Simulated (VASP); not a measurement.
# CeSi2Pd2 (I4/mmm) in VASP: further runs

Runs on CeSi2Pd2. Level: PBE. Tasks: single point.

All numbers are computed with VASP 6.6.1; they aren't measurements. Logs are shortened: lines on timing, memory, paths and dates and some standing lists are left out, and cuts for length are marked.

**1. Starting point**

It takes space group I4/mmm (No. 139, tetragonal). Conventional cell: a = 4.236 Å, b = 4.236 Å, c = 9.906 Å, α = 90.00°, β = 90.00°, γ = 90.00°. Ce (site symmetry 4/mmm) is surrounded by 8 Si at 3.22 Å and 8 Pd at 3.26 Å. Pd (site symmetry -4m2) has 4 Si at 2.48 Å as nearest neighbours. Si (site symmetry 4mm) is surrounded by 1 Si at 2.36 Å and 4 Pd at 2.48 Å.

The cell is a database's computed one.

**2. Single point, PBE, collinear spin, ferromagnetic start**

INCAR reads:

```
SYSTEM = CeSi2Pd2
PREC = Accurate ; ENCUT = 520
EDIFF = 1E-6 ; ISMEAR = 0
SIGMA = 0.014 ; LREAL = .FALSE.
LASPH = .TRUE. ; NELM = 150
ALGO = Normal ; ISIF = 2
LWAVE = .FALSE. ; LCHARG = .FALSE.
ISPIN = 2 ; MAGMOM = 1 0 0 0 0
LORBIT = 11 ; LMAXMIX = 6
GGA = PE
```

KPOINTS reads:

```
regular mesh
0
G
  9 9 9
  0 0 0
```

POSCAR reads:

```
CeSi2Pd2
1.0
   -2.1178150268      2.1178150268      4.9530901522
    2.1178150268     -2.1178150268      4.9530901522
    2.1178150268      2.1178150268     -4.9530901522
Ce Pd Si
1 2 2
Direct
    0.0000000000      0.0000000000      0.0000000000
    0.7500000000      0.2500000000      0.5000000000
    0.2500000000      0.7500000000      0.5000000000
    0.3809020700      0.3809020700      0.0000000000
    0.6190979300      0.6190979300      0.0000000000
```

Potentials or basis: VASP PAW PBE potentials, release 64 (Ce, Pd, Si).

Started as:

```bash
cat potpaw_PBE.64/Ce/POTCAR potpaw_PBE.64/Pd/POTCAR potpaw_PBE.64/Si/POTCAR > POTCAR
mpirun -np 1 vasp_std > vasp.out
```

OUTCAR:

```text
SYSTEM = CeSi2Pd2
   PREC = Accurate
   ENCUT = 520
   EDIFF = 1E-6
   ISMEAR = 0
   LREAL = .FALSE.
   LASPH = .TRUE.
   NELM = 150
   ISIF = 2
   ISPIN = 2
   LORBIT = 11
   GGA = PE

 ion  position               nearest neighbor table
   1  0.000  0.000  0.000-   2 3.26   3 3.26   2 3.26   3 3.26   2 3.26   3 3.26   2 3.26   3 3.26

   2  0.750  0.250  0.500-   4 2.48   5 2.48   4 2.48   5 2.48   3 3.00   3 3.00   3 3.00   3 3.00
                             1 3.26   1 3.26   1 3.26   1 3.26
   3  0.250  0.750  0.500-   4 2.48   5 2.48   4 2.48   5 2.48   2 3.00   2 3.00   2 3.00   2 3.00
                             1 3.26   1 3.26   1 3.26   1 3.26
   4  0.381  0.381  0.000-   5 2.36   3 2.48   2 2.48   3 2.48   2 2.48
   5  0.619  0.619  0.000-   4 2.36   2 2.48   3 2.48   2 2.48   3 2.48

  LATTYP: Found a body centered tetragonal cell.
 ALAT       =     4.2356300536
 C/A-ratio  =     2.3387737312

  Lattice vectors:

 A1 = (  -2.1178150268,   2.1178150268,   4.9530901522)
 A2 = (   2.1178150268,  -2.1178150268,   4.9530901522)
 A3 = (   2.1178150268,   2.1178150268,  -4.9530901522)

Analysis of symmetry for initial positions (statically):
=====================================================================
 Subroutine PRICEL returns:
 Original cell was already a primitive cell.

 Routine SETGRP: Setting up the symmetry group for a
 body centered tetragonal supercell.

 Subroutine GETGRP returns: Found 16 space group operations
 (whereof 16 operations were pure point group operations)
 out of a pool of 16 trial point group operations.

The static configuration has the point symmetry D_4h.

Analysis of symmetry for dynamics (positions and initial velocities):
=====================================================================
 Subroutine PRICEL returns:
 Original cell was already a primitive cell.

 Routine SETGRP: Setting up the symmetry group for a
 body centered tetragonal supercell.

 Subroutine GETGRP returns: Found 16 space group operations
 (whereof 16 operations were pure point group operations)
 out of a pool of 16 trial point group operations.

The dynamic configuration has the point symmetry D_4h.

Analysis of structural, dynamic, and magnetic symmetry:
=====================================================================
 Subroutine PRICEL returns:
 Original cell was already a primitive cell.

 Routine SETGRP: Setting up the symmetry group for a
 body centered tetragonal supercell.

 Subroutine GETGRP returns: Found 16 space group operations
 (whereof 16 operations were pure point group operations)
 out of a pool of 16 trial point group operations.

The overall configuration has the point symmetry D_4h.

 Subroutine INISYM returns: Found 16 space group operations
 (whereof 16 operations are pure point group operations),
 and found     1 'primitive' translations

----------------------------------------------------------------------------------------

                                     Primitive cell

  volume of cell :      88.8612

  direct lattice vectors                    reciprocal lattice vectors
    -2.117815027  2.117815027  4.953090152     0.000000000  0.236092385  0.100947082
     2.117815027 -2.117815027  4.953090152     0.236092385  0.000000000  0.100947082
     2.117815027  2.117815027 -4.953090152     0.236092385  0.236092385  0.000000000

  length of vectors
     5.788210693  5.788210693  5.788210693     0.256768237  0.256768237  0.333885052

  position of ions in fractional coordinates (direct lattice)
     0.000000000  0.000000000  0.000000000
     0.750000000  0.250000000  0.500000000
     0.250000000  0.750000000  0.500000000
     0.380902070  0.380902070  0.000000000
     0.619097930  0.619097930  0.000000000

  ion indices of the primitive-cell ions
   primitive index   ion index
                 1           1
                 2           2
                 3           3
[... 31 lines left out ...]
  0.000000  0.000000  0.000000      1.000000
  0.111111 -0.000000  0.000000      8.000000
  0.222222 -0.000000  0.000000      8.000000
  0.333333 -0.000000  0.000000      8.000000
  0.444444 -0.000000  0.000000      8.000000
  0.111111  0.111111  0.000000      8.000000
[... 16 lines left out ...]
 -0.333333  0.333333  0.000000      4.000000
  0.444444  0.444444  0.000000      8.000000
 [... further k-points ...]
   k-points           NKPTS =     75   k-points in BZ     NKDIM =     75   number of bands    NBANDS=     25
   number of dos      NEDOS =    301   number of ions     NIONS =      5
   total plane-waves  NPLWV = 110592
   dimension x,y,z NGX =    48 NGY =   48 NGZ =   48
   dimension x,y,z NGXF=    96 NGYF=   96 NGZF=   96
   ions per type =               1   2   2
   NGX,Y,Z   is equivalent  to a cutoff of  13.79, 13.79, 13.79 a.u.
   NGXF,Y,Z  is equivalent  to a cutoff of  27.57, 27.57, 27.57 a.u.
 SYSTEM =  CeSi2Pd2
   PREC   = accura    normal or accurate (medium, high low for compatibility)
   ISTART =      0    job   : 0-new  1-cont  2-samecut
   ICHARG =      2    charge: 1-file 2-atom 10-const
   ISPIN  =      2    spin polarized calculation?
   LNONCOLLINEAR =      F non collinear calculations
   LSORBIT =      F    spin-orbit coupling
   LASPH  =      T    aspherical Exc in radial PAW
   ENCUT  =  520.0 eV  38.22 Ry    6.18 a.u.  10.76 10.76 10.76*2*pi/ulx,y,z
   NELM   =    150;   NELMIN=  2; NELMDL= -5     # of ELM steps
   EDIFF  = 0.1E-05   stopping-criterion for ELM
   LREAL  =      F    real-space projection
   EDIFFG = 0.1E-04   stopping-criterion for IOM
   NSW    =      0    number of steps for IOM
   IBRION =     -1    ionic relax: 0-MD 1-quasi-New 2-CG
   NFREE  =      0    steps in history (QN), initial steepest desc. (CG)
   ISIF   =      2    stress and relaxation
   ISYM   =      2    0-nonsym 1-usesym 2-fastsym
   POTIM  = 0.5000    time-step for ionic-motion
   TEBEG  =    0.0;   TEEND  =   0.0 temperature during run
   PSTRESS=    0.0 pullay stress
   NELECT =      40.0000    total number of electrons
   NUPDOWN=      -1.0000    fix difference up-down
   EMIN   =  10.00;   EMAX   =-10.00  energy-range for DOS
   EFERMI =   0.00;   METHOD = LEGACY
   ISMEAR =     0;   SIGMA  =   0.01  broadening in eV -4-tet -1-fermi 0-gaus
   EFERMI_NEDOS =   21; number of points for ismear=-14 and -15
   IALGO  =     38    algorithm
   IMIX   =      4    mixing-type and parameters
     AMIX     =   0.40;   BMIX     =  1.00
     AMIX_MAG =   1.60;   BMIX_MAG =  1.00
  volume/ion in A,a.u.               =      17.77       119.93
  Fermi-wavevector in a.u.,A,eV,Ry     =   1.254654  2.370953 21.417711  1.574157
  Thomas-Fermi vector in A             =   2.388449
   LORBIT       =     11    0 simple, 1 ext, 2 COOP (PROOUT), +10 PAW based schemes
   GGA     = PE    functional components
   LHFCALC =     F    Hartree Fock is set to
   AEXX    =    0.0000 exact exchange contribution
   IVDW    =     0    specifies the selected vdW correction
   LEPSILON=     F    determine dielectric tensor
   LRPA    =     F    only Hartree local field effects (RPA)
 spin polarized calculation
 Gauss-broadening in eV      SIGMA  =   0.01
  energy-cutoff  :      520.00
  volume of cell :       88.86
 maximum number of plane-waves:      2414
 NGX is ok and might be reduce to    48
   NGX = 21   NGY = 21   NGZ = 21

 number of electron      39.9999998 magnetization       0.5770973

 Free energy of the ion-electron system (eV)
  ---------------------------------------------------
  ext. energy  EPLUGINS =         0.00000000
  ---------------------------------------------------
  free energy    TOTEN  =       -31.72255966 eV

  energy without entropy =      -31.72230322  energy(sigma->0) =      -31.72243144

 E-fermi :   9.1901     XC(G=0): -11.6167

 val. band max:        9.1877626453   @ k =  -0.2222  -0.2222   0.1111
 cond. band min:       9.1961088208   @ k =  -0.3333  -0.4444   0.3333
 fundamental gap:      0.0083461755
 Fermi energy:         9.1900567049

 spin component 1

 k-point     1 :       0.0000    0.0000    0.0000
  band No.  band energies     occupation
      1     -25.3970      1.00000
      2      -8.2112      1.00000
      3      -8.0689      1.00000
      4      -8.0689      1.00000
      5      -1.0613      1.00000
      6       1.8189      1.00000
[... 661 lines left out ...]
     24       9.4085      0.00000
     25       9.5290      0.00000

 [... further k-points ...]

 spin component 2

 k-point     1 :       0.0000    0.0000    0.0000
  band No.  band energies     occupation
      1     -25.1333      1.00000
      2      -8.0134      1.00000
      3      -7.8605      1.00000
      4      -7.8605      1.00000
      5      -1.0539      1.00000
      6       1.8145      1.00000
[... 661 lines left out ...]
     24       9.7352      0.00000
     25       9.8223      0.00000

 [... further k-points ...]

------------------------ aborting loop because EDIFF is reached ----------------------------------------

  FORCE on cell =-STRESS in cart. coord.  units (eV):
  Direction    XX          YY          ZZ          XY          YZ          ZX
  --------------------------------------------------------------------------------------
  -------------------------------------------------------------------------------------
  Total       -0.0657693     -0.0657693      0.4756324      0.0000000      0.0000000      0.0000000
  in kB       -1.1858283     -1.1858283      8.5757030      0.0000000      0.0000000      0.0000000
  external PRESSURE =       2.0680155 kB  Pullay stress =       0.0000000 kB

 VOLUME and BASIS-vectors are now :
 -----------------------------------------------------------------------------
  energy-cutoff  :      520.00
  volume of cell :       88.86
      direct lattice vectors                 reciprocal lattice vectors
    -2.117815027  2.117815027  4.953090152     0.000000000  0.236092385  0.100947082
     2.117815027 -2.117815027  4.953090152     0.236092385  0.000000000  0.100947082
     2.117815027  2.117815027 -4.953090152     0.236092385  0.236092385  0.000000000

 POSITION                                       TOTAL-FORCE (eV/Angst)
 -----------------------------------------------------------------------------------
      0.00000      0.00000      0.00000         0.000000      0.000000      0.000000
      0.00000      2.11782      2.47655         0.000000      0.000000      0.000000
      2.11782      0.00000      2.47655         0.000000      0.000000      0.000000
      0.00000      0.00000      3.77328        -0.000000     -0.000000      0.110040
      0.00000      0.00000      6.13290        -0.000000     -0.000000     -0.110040
 -----------------------------------------------------------------------------------
    total drift:                                0.000000     -0.000000      0.000000

  FREE ENERGIE OF THE ION-ELECTRON SYSTEM (eV)
  ---------------------------------------------------
  free  energy   TOTEN  =       -31.7225596572 eV

  energy  without entropy=      -31.7223032182  energy(sigma->0) =      -31.72243144

 total charge

# of ion       s       p       d       f       tot
--------------------------------------------------
    1        2.028   5.727   0.822   0.975   9.552
    2        0.524   0.601   8.546   0.000   9.670
    3        0.524   0.601   8.546   0.000   9.670
    4        0.745   0.878   0.000   0.000   1.623
    5        0.745   0.878   0.000   0.000   1.623
--------------------------------------------------
tot          4.566   8.683  17.913   0.975  32.137

 magnetization (x)

# of ion       s       p       d       f       tot
--------------------------------------------------
    1       -0.002  -0.003   0.015   0.537   0.547
    2       -0.001   0.005  -0.011   0.000  -0.007
    3       -0.001   0.005  -0.011   0.000  -0.007
    4       -0.001  -0.001   0.000   0.000  -0.003
    5       -0.001  -0.001   0.000   0.000  -0.003
--------------------------------------------------
tot         -0.006   0.003  -0.007   0.537   0.527
```

Run time: 19 min. Hardware: 1 thread of Intel Xeon Platinum 8259CL at 2.50GHz (Skylake/Cascade Lake), shared host; peak memory 0.62 GiB.

Results:

- Free energy: -31.7226 eV
- Pressure: 0.2 GPa
- Largest force: 0.110 eV/Å
- Band gap on the k mesh: none (metal or under the smearing width)
- Net moment: 0.58 μB per cell
- Site moments: Ce +0.55; Pd -0.01; Si -0.00 μB
- Valence electrons inside the program's atomic spheres: Ce 9.55; Pd 9.67; Si 1.62

Forces in eV/Å, atoms in the order of the input:
```
Ce   0.000  0.000  0.000
Pd   0.000  0.000  0.000
Pd   0.000  0.000  0.000
Si   0.000  0.000  0.110
Si   0.000  0.000 -0.110
```

Caveat: the magnetic or orbital state may not be the lowest; spin-orbit coupling is left out, which moves the levels of the heavy elements; without U or exact exchange the f levels are misplaced, which can shift volumes. The state reached can hang on the start; a lower one may exist.

(Continued in part 2 of 2.)
